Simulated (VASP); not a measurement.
# SiTe2 (P-3m1) in VASP: further runs

The runs below take SiTe2 through single point, with PBEsol.

Everything below comes from runs of VASP 6.6.1. Logs are shortened: lines on timing, memory, paths and dates and some standing lists are left out, and cuts for length are marked.

## 1. The cell of the first run

The structure is trigonal, space group P-3m1 (No. 164). Conventional cell: a = 3.610 Å, b = 3.610 Å, c = 7.844 Å, α = 90.00°, β = 90.00°, γ = 120.00°. Within 3.7 Å of Si (site symmetry -3m) lie 6 Te at 2.74 Å and 6 Si at 3.61 Å. Within 3.7 Å of Te (site symmetry 3m) lie 3 Si at 2.74 Å and 6 Te at 3.61 Å.

## 2. Single point, PBEsol

File INCAR:

```
PREC = Accurate
ENCUT = 500
EDIFF = 1E-6
ISMEAR = 0
SIGMA = 0.05
LREAL = F
LASPH = T
NELM = 120
ALGO = Normal
ISIF = 2
LWAVE = F
LCHARG = F
GGA = PS
NBANDS = 15
GGA_COMPAT = F
```

File KPOINTS:

```
Automatic mesh
0
Gamma
  6 6 3
```

File POSCAR:

```
SiTe2
1.0
    3.6104465000      0.0000000000      0.0000000000
   -1.8052232500      3.1267388000      0.0000000000
    0.0000000000      0.0000000000      7.8438626039
Si Te
1 2
Direct
    0.0000000000      0.0000000000      0.0000000000
    0.3333333333      0.6666666667      0.7734080000
    0.6666666667      0.3333333333      0.2265920000
```

Potentials or basis: VASP PAW PBE potentials, release 64 (Si, Te).

Started as:

```console
> cat potpaw_PBE.64/Si/POTCAR potpaw_PBE.64/Te/POTCAR > POTCAR
> mpirun -np 1 vasp_std > vasp.out
```

OUTCAR:

```text
PREC = Accurate
   ENCUT = 500
   EDIFF = 1E-6
   ISMEAR = 0
   LREAL = F
   LASPH = T
   NELM = 120
   ISIF = 2
   GGA = PS

 ion  position               nearest neighbor table
   1  0.000  0.000  0.000-   2 2.74   3 2.74   3 2.74   2 2.74   3 2.74   2 2.74
   2  0.333  0.667  0.773-   1 2.74   1 2.74   1 2.74
   3  0.667  0.333  0.227-   1 2.74   1 2.74   1 2.74

  LATTYP: Found a hexagonal cell.
 ALAT       =     3.6104465000
 C/A-ratio  =     2.1725464160

  Lattice vectors:

 A1 = (   3.6104465000,   0.0000000000,   0.0000000000)
 A2 = (  -1.8052232500,   3.1267388000,   0.0000000000)
 A3 = (   0.0000000000,   0.0000000000,   7.8438626039)

Analysis of symmetry for initial positions (statically):
=====================================================================
 Subroutine PRICEL returns:
 Original cell was already a primitive cell.

 Routine SETGRP: Setting up the symmetry group for a
 hexagonal supercell.

 Subroutine GETGRP returns: Found 12 space group operations
 (whereof 12 operations were pure point group operations)
 out of a pool of 24 trial point group operations.

The static configuration has the point symmetry D_3d.

Analysis of symmetry for dynamics (positions and initial velocities):
=====================================================================
 Subroutine PRICEL returns:
 Original cell was already a primitive cell.

 Routine SETGRP: Setting up the symmetry group for a
 hexagonal supercell.

 Subroutine GETGRP returns: Found 12 space group operations
 (whereof 12 operations were pure point group operations)
 out of a pool of 24 trial point group operations.

The dynamic configuration has the point symmetry D_3d.

 Subroutine INISYM returns: Found 12 space group operations
 (whereof 12 operations are pure point group operations),
 and found     1 'primitive' translations

----------------------------------------------------------------------------------------

                                     Primitive cell

  volume of cell :      88.5488

  direct lattice vectors                    reciprocal lattice vectors
     3.610446500  0.000000000  0.000000000     0.276974053  0.159911023  0.000000000
    -1.805223250  3.126738800  0.000000000     0.000000000  0.319822046  0.000000000
     0.000000000  0.000000000  7.843862604     0.000000000  0.000000000  0.127488210

  length of vectors
[... 86 lines left out ...]
   PSTRESS=    0.0 pullay stress
   NELECT =      16.0000    total number of electrons
   NUPDOWN=      -1.0000    fix difference up-down
   EMIN   =  10.00;   EMAX   =-10.00  energy-range for DOS
   EFERMI =   0.00;   METHOD = LEGACY
   ISMEAR =     0;   SIGMA  =   0.05  broadening in eV -4-tet -1-fermi 0-gaus
   EFERMI_NEDOS =   21; number of points for ismear=-14 and -15
   IALGO  =     38    algorithm
   IMIX   =      4    mixing-type and parameters
     AMIX     =   0.40;   BMIX     =  1.00
     AMIX_MAG =   1.60;   BMIX_MAG =  1.00
  volume/ion in A,a.u.               =      29.52       199.19
  Fermi-wavevector in a.u.,A,eV,Ry     =   0.925523  1.748985 11.654659  0.856593
  Thomas-Fermi vector in A             =   2.051387
   LORBIT       =      0    0 simple, 1 ext, 2 COOP (PROOUT), +10 PAW based schemes
   GGA     = PS    functional components
   LHFCALC =     F    Hartree Fock is set to
   AEXX    =    0.0000 exact exchange contribution
   IVDW    =     0    specifies the selected vdW correction
   LEPSILON=     F    determine dielectric tensor
   LRPA    =     F    only Hartree local field effects (RPA)
 non-spin polarized calculation
 Gauss-broadening in eV      SIGMA  =   0.05
  energy-cutoff  :      500.00
  volume of cell :       88.55
 maximum number of plane-waves:      2309
 NGX is ok and might be reduce to    28
   NGX = 13   NGY = 13   NGZ = 29

 number of electron      16.0000000 magnetization

 Free energy of the ion-electron system (eV)
  ---------------------------------------------------
  ext. energy  EPLUGINS =         0.00000000
  ---------------------------------------------------
  free energy    TOTEN  =       -12.55199898 eV

  energy without entropy =      -12.54951300  energy(sigma->0) =      -12.55075599

 E-fermi :   5.7035     XC(G=0):  -9.1010

 val. band max:        5.6832663555   @ k =   0.3333   0.0000   0.0000
 cond. band min:       5.8298328783   @ k =   0.0000   0.0000   0.3333
 fundamental gap:      0.1465665229
 Fermi energy:         5.7035377634

 k-point     1 :       0.0000    0.0000    0.0000
  band No.  band energies     occupation
      1      -8.0803      2.00000
      2      -6.6108      2.00000
      3      -1.5053      2.00000
      4       3.1709      2.00000
      5       5.8376      0.00015
      6       5.8376      0.00015
      7       6.3157      0.00000
      8       6.3157      0.00000
      9       6.6148      0.00000
     10       9.2243      0.00000
     11       9.2243      0.00000
     12       9.7789      0.00000
     13       9.9309      0.00000
     14      12.6815      0.00000
[... 275 lines left out ...]
      2      -4.9739      2.00000
      3      -2.3367      2.00000
      4       0.9011      2.00000
      5       0.9198      2.00000
      6       0.9198      2.00000
      7       3.7272      2.00000
      8       3.7272      2.00000
      9       5.4960      2.00000
     10       8.6315      0.00000
     11       8.6315      0.00000
     12       9.2254      0.00000
     13      13.5987      0.00000
     14      13.5987      0.00000
     15      13.9550      0.00000

------------------------ aborting loop because EDIFF is reached ----------------------------------------

  FORCE on cell =-STRESS in cart. coord.  units (eV):
  Direction    XX          YY          ZZ          XY          YZ          ZX
  --------------------------------------------------------------------------------------
  -------------------------------------------------------------------------------------
  Total        1.0552972      1.0552975     -2.7533060     -0.0000000     -0.0000000      0.0000000
  in kB       19.0942621     19.0942671    -49.8175732     -0.0000000     -0.0000000      0.0000000
  external PRESSURE =      -3.8763480 kB  Pullay stress =       0.0000000 kB

 VOLUME and BASIS-vectors are now :
 -----------------------------------------------------------------------------
  energy-cutoff  :      500.00
  volume of cell :       88.55
      direct lattice vectors                 reciprocal lattice vectors
     3.610446500  0.000000000  0.000000000     0.276974053  0.159911023  0.000000000
    -1.805223250  3.126738800  0.000000000     0.000000000  0.319822046  0.000000000
     0.000000000  0.000000000  7.843862604     0.000000000  0.000000000  0.127488210

 POSITION                                       TOTAL-FORCE (eV/Angst)
 -----------------------------------------------------------------------------------
      0.00000      0.00000      0.00000        -0.000000     -0.000000      0.000000
     -0.00000      2.08449      6.06651        -0.000000     -0.000000      0.648496
      1.80522      1.04225      1.77736         0.000000      0.000000     -0.648496
 -----------------------------------------------------------------------------------
    total drift:                                0.000000      0.000000      0.000000

  FREE ENERGIE OF THE ION-ELECTRON SYSTEM (eV)
  ---------------------------------------------------
  free  energy   TOTEN  =       -12.5519989800 eV

  energy  without entropy=      -12.5495130040  energy(sigma->0) =      -12.55075599
```

OSZICAR:

```text
N       E                     dE             d eps       ncg     rms          rms(c)
DAV:   1     0.520012013833E+02    0.52001E+02   -0.53789E+03   510   0.800E+02
DAV:   2    -0.894371018629E+01   -0.60945E+02   -0.55052E+02   673   0.128E+02
DAV:   3    -0.126055409903E+02   -0.36618E+01   -0.36237E+01   671   0.332E+01
DAV:   4    -0.126824888480E+02   -0.76948E-01   -0.76909E-01   746   0.542E+00
DAV:   5    -0.126834943823E+02   -0.10055E-02   -0.10055E-02   693   0.534E-01    0.984E+00
DAV:   6    -0.125704788382E+02    0.11302E+00   -0.96781E-02   615   0.243E+00    0.534E+00
DAV:   7    -0.125521007152E+02    0.18378E-01   -0.40275E-02   629   0.115E+00    0.987E-01
DAV:   8    -0.125518635133E+02    0.23720E-03   -0.48047E-03   580   0.423E-01    0.317E-01
DAV:   9    -0.125519473017E+02   -0.83788E-04   -0.53530E-04   699   0.130E-01    0.133E-01
DAV:  10    -0.125519924884E+02   -0.45187E-04   -0.13618E-04   601   0.668E-02    0.334E-02
DAV:  11    -0.125519942775E+02   -0.17891E-05   -0.11536E-05   713   0.218E-02    0.834E-03
DAV:  12    -0.125519974138E+02   -0.31363E-05   -0.61909E-06   601   0.129E-02    0.607E-03
DAV:  13    -0.125519986061E+02   -0.11923E-05   -0.11600E-06   598   0.568E-03    0.480E-03
DAV:  14    -0.125519989800E+02   -0.37388E-06   -0.37575E-07   451   0.354E-03
   1 F= -.12551999E+02 E0= -.12550756E+02  d E =-.248598E-02
```

stdout:

```text
POSCAR found type information on POSCAR SiTe
 POSCAR found :  2 types and       3 ions
 scaLAPACK will be used
 -----------------------------------------------------------------------------
|                                                                             |
|                                                                             |
|     You enforced a specific xc type in the INCAR file but a different       |
|     I HOPE YOU KNOW WHAT YOU ARE DOING!                                     |
|                                                                             |
 -----------------------------------------------------------------------------

 LDA part: xc-table for (Slater+PW92), standard interpolation
 POSCAR, INCAR and KPOINTS ok, starting setup
 FFT: planning ... GRIDC
 FFT: planning ... GRID_SOFT
 FFT: planning ... GRID
 WAVECAR not read
 entering main loop
```

Run time: 20 s. Hardware: 1 thread of Intel Xeon Platinum 8375C at 2.90GHz (Ice Lake), shared host; peak memory 0.21 GiB.

Results:

```yaml
Free_energy: -12.5520 eV
Pressure: -0.4 GPa
Largest_force: 0.648 eV/Å
Band_gap_on_the_k_mesh: zero (bands 8 and 9 overlap by 1.15 eV)
```

Forces on the atoms (eV/Å):
```
Si   0.000  0.000  0.000
Te   0.000  0.000  0.648
Te   0.000  0.000 -0.648
```

Levels at points of the mesh, in eV from the Fermi level:
```csv
k point,band 4,band 5,band 6,band 7,band 8,band 9,band 10,band 11,band 12,band 13
"(0.00, 0.00, 0.00)",-2.53,0.13,0.13,0.61,0.61,0.91,3.52,3.52,4.08,4.23
"(0.50, 0.00, 0.00)",-5.86,-3.70,-2.53,-2.29,-0.47,-0.33,2.45,3.20,3.73,3.99
```

Caveat: the PAW data sets were made with another functional, which shifts forces and pressure a little; spin-orbit coupling is left out, which moves the levels of the heavy elements; this functional lacks dispersion, which binds the layers, so the pressure and a relaxed spacing across them are unreliable.

## 3. Single point, PBEsol

File INCAR:

```
  ALGO = Normal
  EDIFF = 1E-6
  ENCUT = 500
  GGA = PS
  GGA_COMPAT = False
  ISIF = 2
  ISMEAR = 0
  LASPH = True
  LCHARG = False
  LREAL = False
  LWAVE = False
  NBANDS = 15
  NELM = 120
  PREC = Accurate
  SIGMA = 0.05
```

File KPOINTS:

```
k-points
0
Gamma
  6 6 3
```

File POSCAR:

```
SiTe2
1.0
    3.7054582500      0.0000000000      0.0000000000
   -1.8527291250      3.2090214000      0.0000000000
    0.0000000000      0.0000000000      7.4467702827
Si Te
1 2
Direct
    0.0000000000      0.0000000000      0.0000000000
    0.3333333333      0.6666666667      0.7734080000
    0.6666666667      0.3333333333      0.2265920000
```

Potentials or basis: VASP PAW PBE potentials, release 64 (Si, Te).

Started as:

```console
> cat potpaw_PBE.64/Si/POTCAR potpaw_PBE.64/Te/POTCAR > POTCAR
> mpirun -np 1 vasp_std > vasp.out
```

Wall time 20 s (1 thread of Intel Xeon Platinum 8375C at 2.90GHz (Ice Lake), shared host); peak memory 0.2 GiB.

It converged, with:

```
Free energy            : -12.7035 eV
Pressure               : -1.0 GPa
Largest force          : 0.301 eV/Å
Band gap on the k mesh : zero (bands 8 and 9 overlap by 0.92 eV)
```

Forces on the atoms (eV/Å):
```
Si   0.000  0.000  0.000
Te   0.000  0.000  0.301
Te   0.000  0.000 -0.301
```

Stress tensor (GPa, compression positive):
```
-0.18  0.00  0.00
 0.00 -0.18  0.00
 0.00  0.00 -2.75
```

Levels at points of the mesh, in eV from the Fermi level:
```tsv
k point	band 5	band 6	band 7	band 8	band 9	band 10	band 11	band 12
(0.00, 0.00, 0.00)	-0.39	-0.39	0.12	0.12	0.96	3.28	3.28	3.43
(0.50, 0.00, 0.00)	-3.57	-2.70	-2.23	-0.61	-0.33	2.58	3.40	4.02
```

Caveat: the PAW data sets were made with another functional, which shifts forces and pressure a little; spin-orbit coupling is left out, which moves the levels of the heavy elements; this functional lacks dispersion, which binds the layers, so the pressure and a relaxed spacing across them are unreliable.

[end of part 1 of 2]
